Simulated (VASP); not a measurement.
# ScBiO3 (R3c) in VASP: single point with r2SCAN

Aim: the single point of ScBiO3 with r2SCAN.

All numbers are computed with VASP 6.6.1; they aren't measurements. Logs are shortened: lines on timing, memory, paths and dates and some standing lists are left out, and cuts for length are marked.

## 1. The cell of the first run

The structure is trigonal, space group R3c (No. 161). Conventional cell: a = 5.757 Å, b = 5.757 Å, c = 14.427 Å, α = 90.00°, β = 90.00°, γ = 120.00°. Sc (site symmetry 3) has 6 O at 2.09 to 2.12 Å within 2.8 Å. Bi (site symmetry 3) has 9 O at 2.41 to 3.14 Å within 3.2 Å. Within 2.8 Å of O (site symmetry 1) lie 2 Sc at 2.09 to 2.12 Å and 2 Bi at 2.41 to 2.78 Å.

## 2. Single point, r2SCAN (atoms moved along the polar distortion)

The input, POSCAR:

```
ScBiO3
1.0
    2.8784824948      1.6618926433      4.8088788346
   -2.8784824948      1.6618926433      4.8088788346
    0.0000000000     -3.3237852865      4.8088788346
Sc Bi O
2 2 6
Direct
    0.2170585854      0.2170585854      0.2170585854
    0.7170585854      0.7170585854      0.7170585854
   -0.0241439932     -0.0241439932     -0.0241439932
    0.4758560068      0.4758560068      0.4758560068
    0.4554332242      0.8827003464      0.0473768373
    0.3827003464      0.9554332242      0.5473768373
    0.9554332242      0.5473768373      0.3827003464
    0.8827003464      0.0473768373      0.4554332242
    0.0473768373      0.4554332242      0.8827003464
    0.5473768373      0.3827003464      0.9554332242
```

The input, INCAR.step1:

```
SYSTEM = ScBiO3
PREC = Accurate ; ENCUT = 660
ISMEAR = 0 ; SIGMA = 0.01
LREAL = .FALSE. ; LASPH = .TRUE.
NELM = 120 ; NBANDS = 55
GGA = PE ; ALGO = Normal
EDIFF = 1E-5 ; LWAVE = .TRUE.
LCHARG = .FALSE. ; GGA_COMPAT = .FALSE.
```

The input, INCAR.step2:

```
SYSTEM = ScBiO3
PREC = Accurate ; ENCUT = 660
EDIFF = 1E-6 ; ISMEAR = 0
SIGMA = 0.01 ; LREAL = .FALSE.
LASPH = .TRUE. ; NELM = 120
ALGO = Normal ; ISIF = 2
LWAVE = .FALSE. ; LCHARG = .TRUE.
METAGGA = R2SCAN ; LMIXTAU = .TRUE.
LELF = .TRUE. ; LVHAR = .TRUE.
NBANDS = 55 ; ISTART = 1
GGA_COMPAT = .FALSE.
```

The input, KPOINTS:

```
Automatic mesh
0
G
  6 6 6
  0 0 0
```

Potentials or basis: VASP PAW PBE potentials, release 64 (Sc_sv, Bi_d, O).

Launch:

```bash
cat potpaw_PBE.64/Sc_sv/POTCAR potpaw_PBE.64/Bi_d/POTCAR potpaw_PBE.64/O/POTCAR > POTCAR
cp INCAR.step1 INCAR
mpirun -np 1 vasp_std > vasp.out
cp INCAR.step2 INCAR
mpirun -np 1 vasp_std > vasp.out
```

OUTCAR:

```text
SYSTEM = ScBiO3
   PREC = Accurate
   ENCUT = 660
   EDIFF = 1E-6
   ISMEAR = 0
   LREAL = .FALSE.
   LASPH = .TRUE.
   NELM = 120
   ISIF = 2
   METAGGA = R2SCAN
   ISTART = 1

 ion  position               nearest neighbor table
   1  0.217  0.217  0.217-   7 2.09   6 2.09  10 2.09   5 2.12   9 2.12   8 2.12   3 3.48   4 3.49
                             4 3.49   4 3.49   3 3.58   3 3.58   3 3.58
   2  0.717  0.717  0.717-   9 2.09   5 2.09   8 2.09   6 2.12   7 2.12  10 2.12   4 3.48   3 3.49
                             3 3.49   3 3.49   4 3.58   4 3.58   4 3.58
   3  0.976  0.976  0.976-  10 2.41   6 2.41   7 2.41   5 2.78   8 2.78   9 2.78   1 3.48   2 3.49
                             2 3.49   2 3.49   1 3.58   1 3.58   1 3.58
   4  0.476  0.476  0.476-   8 2.41   5 2.41   9 2.41   6 2.78  10 2.78   7 2.78   2 3.48   1 3.49
                             1 3.49   1 3.49   2 3.58   2 3.58   2 3.58
   5  0.455  0.883  0.047-   2 2.09   1 2.12   4 2.41   3 2.78
   6  0.383  0.955  0.547-   1 2.09   2 2.12   3 2.41   4 2.78
   7  0.955  0.547  0.383-   1 2.09   2 2.12   3 2.41   4 2.78
   8  0.883  0.047  0.455-   2 2.09   1 2.12   4 2.41   3 2.78
   9  0.047  0.455  0.883-   2 2.09   1 2.12   4 2.41   3 2.78
  10  0.547  0.383  0.955-   1 2.09   2 2.12   3 2.41   4 2.78

  LATTYP: Found a trigonal (rhomboedric) cell.
 ALAT       =     5.8457560911
 COS(alpha) =     0.5150736323

  Lattice vectors:

 A1 = (   2.8784824948,   1.6618926433,   4.8088788346)
 A2 = (  -2.8784824948,   1.6618926433,   4.8088788346)
 A3 = (   0.0000000000,  -3.3237852865,   4.8088788346)

Analysis of symmetry for initial positions (statically):
=====================================================================
 Subroutine PRICEL returns:
 Original cell was already a primitive cell.

 Routine SETGRP: Setting up the symmetry group for a
 trigonal (rhombohedral) supercell.

 Subroutine GETGRP returns: Found  6 space group operations
 (whereof  3 operations were pure point group operations)
 out of a pool of 12 trial point group operations.

The static configuration has the point symmetry C_3 .
 The point group associated with its full space group is C_3v.

Analysis of symmetry for dynamics (positions and initial velocities):
=====================================================================
 Subroutine PRICEL returns:
 Original cell was already a primitive cell.

 Routine SETGRP: Setting up the symmetry group for a
 trigonal (rhombohedral) supercell.

 Subroutine GETGRP returns: Found  6 space group operations
 (whereof  3 operations were pure point group operations)
 out of a pool of 12 trial point group operations.

The dynamic configuration has the point symmetry C_3 .
 The point group associated with its full space group is C_3v.

 Subroutine INISYM returns: Found  6 space group operations
 (whereof  3 operations are pure point group operations),
 and found     1 'primitive' translations

----------------------------------------------------------------------------------------

                                     Primitive cell

  volume of cell :     138.0262

  direct lattice vectors                    reciprocal lattice vectors
     2.878482495  1.661892643  4.808878835     0.173702637  0.100287264  0.069316226
    -2.878482495  1.661892643  4.808878835    -0.173702637  0.100287264  0.069316226
     0.000000000 -3.323785287  4.808878835     0.000000000 -0.200574528  0.069316226

  length of vectors
     5.845756091  5.845756091  5.845756091     0.212214233  0.212214233  0.212214233

  position of ions in fractional coordinates (direct lattice)
     0.217058585  0.217058585  0.217058585
     0.717058585  0.717058585  0.717058585
     0.975856007  0.975856007  0.975856007
     0.475856007  0.475856007  0.475856007
     0.455433224  0.882700346  0.047376837
     0.382700346  0.955433224  0.547376837
     0.955433224  0.547376837  0.382700346
     0.882700346  0.047376837  0.455433224
     0.047376837  0.455433224  0.882700346
     0.547376837  0.382700346  0.955433224

  ion indices of the primitive-cell ions
   primitive index   ion index
                 1           1
                 2           2
                 3           3
                 4           4
                 5           5
                 6           6
                 7           7
                 8           8
                 9           9
                10          10

----------------------------------------------------------------------------------------

 KPOINTS: Automatic mesh

Automatic generation of k-mesh.
 Grid dimensions read from file:
 generate k-points for:    6    6    6

 Generating k-lattice:

  Cartesian coordinates                     Fractional coordinates (reciprocal lattice)
     0.028950440  0.016714544  0.011552704     0.166666667  0.000000000  0.000000000
    -0.028950440  0.016714544  0.011552704     0.000000000  0.166666667  0.000000000
     0.000000000 -0.033429088  0.011552704     0.000000000  0.000000000  0.166666667

  Length of vectors
     0.035369039  0.035369039  0.035369039

  Shift w.r.t. Gamma in fractional coordinates (k-lattice)
     0.000000000  0.000000000  0.000000000

 Subroutine IBZKPT returns following result:
 ===========================================

 Found     32 irreducible k-points:

 Following reciprocal coordinates:
            Coordinates               Weight
  0.000000  0.000000  0.000000      1.000000
  0.166667  0.000000 -0.000000      6.000000
  0.333333  0.000000 -0.000000      6.000000
  0.500000  0.000000  0.000000      3.000000
  0.166667  0.166667 -0.000000      6.000000
  0.333333  0.166667 -0.000000     12.000000
[... 16 lines left out ...]
  0.500000  0.500000  0.166667      6.000000
 -0.333333  0.500000  0.166667     12.000000
 [... further k-points ...]
   k-points           NKPTS =     32   k-points in BZ     NKDIM =     32   number of bands    NBANDS=     55
   number of dos      NEDOS =    301   number of ions     NIONS =     10
   total plane-waves  NPLWV = 125000
   dimension x,y,z NGX =    50 NGY =   50 NGZ =   50
   dimension x,y,z NGXF=   100 NGYF=  100 NGZF=  100
   ions per type =               2   2   6
   NGX,Y,Z   is equivalent  to a cutoff of  14.22, 14.22, 14.22 a.u.
   NGXF,Y,Z  is equivalent  to a cutoff of  28.44, 28.44, 28.44 a.u.
 SYSTEM =  ScBiO3
   PREC   = accura    normal or accurate (medium, high low for compatibility)
   ISTART =      1    job   : 0-new  1-cont  2-samecut
   ICHARG =      0    charge: 1-file 2-atom 10-const
   ISPIN  =      1    spin polarized calculation?
   LNONCOLLINEAR =      F non collinear calculations
   LSORBIT =      F    spin-orbit coupling
   LASPH  =      T    aspherical Exc in radial PAW
   ENCUT  =  660.0 eV  48.51 Ry    6.96 a.u.  12.25 12.25 12.25*2*pi/ulx,y,z
   NELM   =    120;   NELMIN=  2; NELMDL=  0     # of ELM steps
   EDIFF  = 0.1E-05   stopping-criterion for ELM
   LREAL  =      F    real-space projection
   EDIFFG = 0.1E-04   stopping-criterion for IOM
   NSW    =      0    number of steps for IOM
   IBRION =     -1    ionic relax: 0-MD 1-quasi-New 2-CG
   NFREE  =      0    steps in history (QN), initial steepest desc. (CG)
   ISIF   =      2    stress and relaxation
   ISYM   =      2    0-nonsym 1-usesym 2-fastsym
   POTIM  = 0.5000    time-step for ionic-motion
   TEBEG  =    0.0;   TEEND  =   0.0 temperature during run
   PSTRESS=    0.0 pullay stress
   NELECT =      88.0000    total number of electrons
   NUPDOWN=      -1.0000    fix difference up-down
   EMIN   =  10.00;   EMAX   =-10.00  energy-range for DOS
   EFERMI =   0.00;   METHOD = LEGACY
   ISMEAR =     0;   SIGMA  =   0.01  broadening in eV -4-tet -1-fermi 0-gaus
   EFERMI_NEDOS =   21; number of points for ismear=-14 and -15
   IALGO  =     38    algorithm
   IMIX   =      4    mixing-type and parameters
     AMIX     =   0.40;   BMIX     =  1.00
     AMIX_MAG =   1.60;   BMIX_MAG =  1.00
  volume/ion in A,a.u.               =      13.80        93.14
  Fermi-wavevector in a.u.,A,eV,Ry     =   1.409014  2.662650 27.011908  1.985319
  Thomas-Fermi vector in A             =   2.531113
   LORBIT       =      0    0 simple, 1 ext, 2 COOP (PROOUT), +10 PAW based schemes
   METAGGA = R2SCAN    functional components
   LHFCALC =     F    Hartree Fock is set to
   AEXX    =    0.0000 exact exchange contribution
   IVDW    =     0    specifies the selected vdW correction
   LEPSILON=     F    determine dielectric tensor
   LRPA    =     F    only Hartree local field effects (RPA)
 non-spin polarized calculation
 Gauss-broadening in eV      SIGMA  =   0.01
  energy-cutoff  :      660.00
  volume of cell :      138.03
 maximum number of plane-waves:      5342
 NGX is ok and might be reduce to    50
   NGX = 25   NGY = 25   NGZ = 25

 number of electron      87.9999994 magnetization

 Free energy of the ion-electron system (eV)
  ---------------------------------------------------
  ext. energy  EPLUGINS =         0.00000000
  ---------------------------------------------------
  free energy    TOTEN  =      -200.05783790 eV

  energy without entropy =     -200.05783790  energy(sigma->0) =     -200.05783790

 E-fermi :   4.4977     XC(G=0): -11.6256

 val. band max:        4.4167755682   @ k =   0.5000   0.5000   0.1667
 cond. band min:       6.9368642657   @ k =   0.5000   0.5000   0.5000
 fundamental gap:      2.5200886976
 Fermi energy:         4.4977065316

 k-point     1 :       0.0000    0.0000    0.0000
  band No.  band energies     occupation
      1     -44.4992      2.00000
      2     -44.4918      2.00000
      3     -22.3616      2.00000
      4     -22.3616      2.00000
      5     -22.3584      2.00000
      6     -22.2210      2.00000
[... 47 lines left out ...]
     54      10.9111      0.00000
     55      10.9111      0.00000

 k-point     2 :       0.1667    0.0000   -0.0000
  band No.  band energies     occupation
      1     -44.4987      2.00000
      2     -44.4923      2.00000
      3     -22.3534      2.00000
      4     -22.3524      2.00000
      5     -22.3479      2.00000
      6     -22.2326      2.00000
[... 47 lines left out ...]
     54      10.9530      0.00000
     55      10.9577      0.00000

 k-point     3 :       0.3333    0.0000   -0.0000
  band No.  band energies     occupation
      1     -44.4973      2.00000
      2     -44.4937      2.00000
      3     -22.3300      2.00000
      4     -22.3271      2.00000
      5     -22.3212      2.00000
      6     -22.2612      2.00000
[... 1152 lines left out ...]
 k-point    23 :       0.5000    0.5000    0.1667
  band No.  band energies     occupation
      1     -44.4965      2.00000
      2     -44.4944      2.00000
      3     -22.3599      2.00000
      4     -22.3545      2.00000
      5     -22.3531      2.00000
      6     -22.2282      2.00000
[... 47 lines left out ...]
     54      10.7500      0.00000
     55      10.8709      0.00000

 k-point    24 :      -0.3333    0.5000    0.1667
  band No.  band energies     occupation
      1     -44.4961      2.00000
      2     -44.4949      2.00000
      3     -22.3686      2.00000
      4     -22.3649      2.00000
      5     -22.3273      2.00000
      6     -22.2544      2.00000
[... 47 lines left out ...]
     54      10.7316      0.00000
     55      10.9258      0.00000

 [... further k-points ...]

------------------------ aborting loop because EDIFF is reached ----------------------------------------

  FORCE on cell =-STRESS in cart. coord.  units (eV):
  Direction    XX          YY          ZZ          XY          YZ          ZX
  --------------------------------------------------------------------------------------
  -------------------------------------------------------------------------------------
  Total       -5.1400536     -5.1400536     -7.1658255      0.0000000     -0.0000000      0.0000000
  in kB      -59.6645803    -59.6645803    -83.1792825      0.0000000     -0.0000000      0.0000000
  external PRESSURE =     -67.5028144 kB  Pullay stress =       0.0000000 kB

 VOLUME and BASIS-vectors are now :
 -----------------------------------------------------------------------------
  energy-cutoff  :      660.00
  volume of cell :      138.03
      direct lattice vectors                 reciprocal lattice vectors
     2.878482495  1.661892643  4.808878835     0.173702637  0.100287264  0.069316226
    -2.878482495  1.661892643  4.808878835    -0.173702637  0.100287264  0.069316226
     0.000000000 -3.323785287  4.808878835     0.000000000 -0.200574528  0.069316226

 POSITION                                       TOTAL-FORCE (eV/Angst)
 -----------------------------------------------------------------------------------
      0.00000      0.00000      3.13143         0.000000     -0.000000     -0.085606
      0.00000      0.00000     10.34474         0.000000     -0.000000     -0.085606
      0.00000      0.00000     14.07832         0.000000      0.000000      0.728754
      0.00000      0.00000      6.86500         0.000000      0.000000      0.728754
     -1.22988      2.06636      6.66275         0.198183     -0.671031     -0.214383
     -1.64860      0.40447      9.06719        -0.198183     -0.671031     -0.214383
      1.17458      1.22550      9.06719        -0.482038      0.507147     -0.214383
      2.40446      0.03193      6.66275        -0.680221      0.163884     -0.214383
     -1.17458     -2.09829      6.66275         0.482038      0.507147     -0.214383
      0.47402     -1.62997      9.06719         0.680221      0.163884     -0.214383
 -----------------------------------------------------------------------------------
    total drift:                               -0.000000     -0.000000      0.002093

  FREE ENERGIE OF THE ION-ELECTRON SYSTEM (eV)
  ---------------------------------------------------
  free  energy   TOTEN  =      -200.0578378995 eV

  energy  without entropy=     -200.0578378995  energy(sigma->0) =     -200.05783790
```

Run time: 60 min. Hardware: 1 thread of Intel Xeon 8259CL, shared host; peak memory 0.57 GiB.

Results:

```yaml
Free_energy: -200.0578 eV
Pressure: -6.8 GPa
Largest_force: 0.732 eV/Å
Band_gap_on_the_k_mesh: 2.52 eV (least direct gap 2.57 eV)
```

Forces in eV/Å, atoms in the order of the input:
```
Sc   0.000  0.000 -0.086
Sc   0.000  0.000 -0.086
Bi   0.000  0.000  0.729
Bi   0.000  0.000  0.729
O    0.198 -0.671 -0.214
O   -0.198 -0.671 -0.214
O   -0.482  0.507 -0.214
O   -0.680  0.164 -0.214
O    0.482  0.507 -0.214
O    0.680  0.164 -0.214
```

Caveat: the cell differs from its parent crystal (atoms moved along the polar distortion); the cell stands under tension; the PAW data sets were made with another functional, which shifts forces and pressure a little; spin-orbit coupling is left out, which moves the levels of the heavy elements.
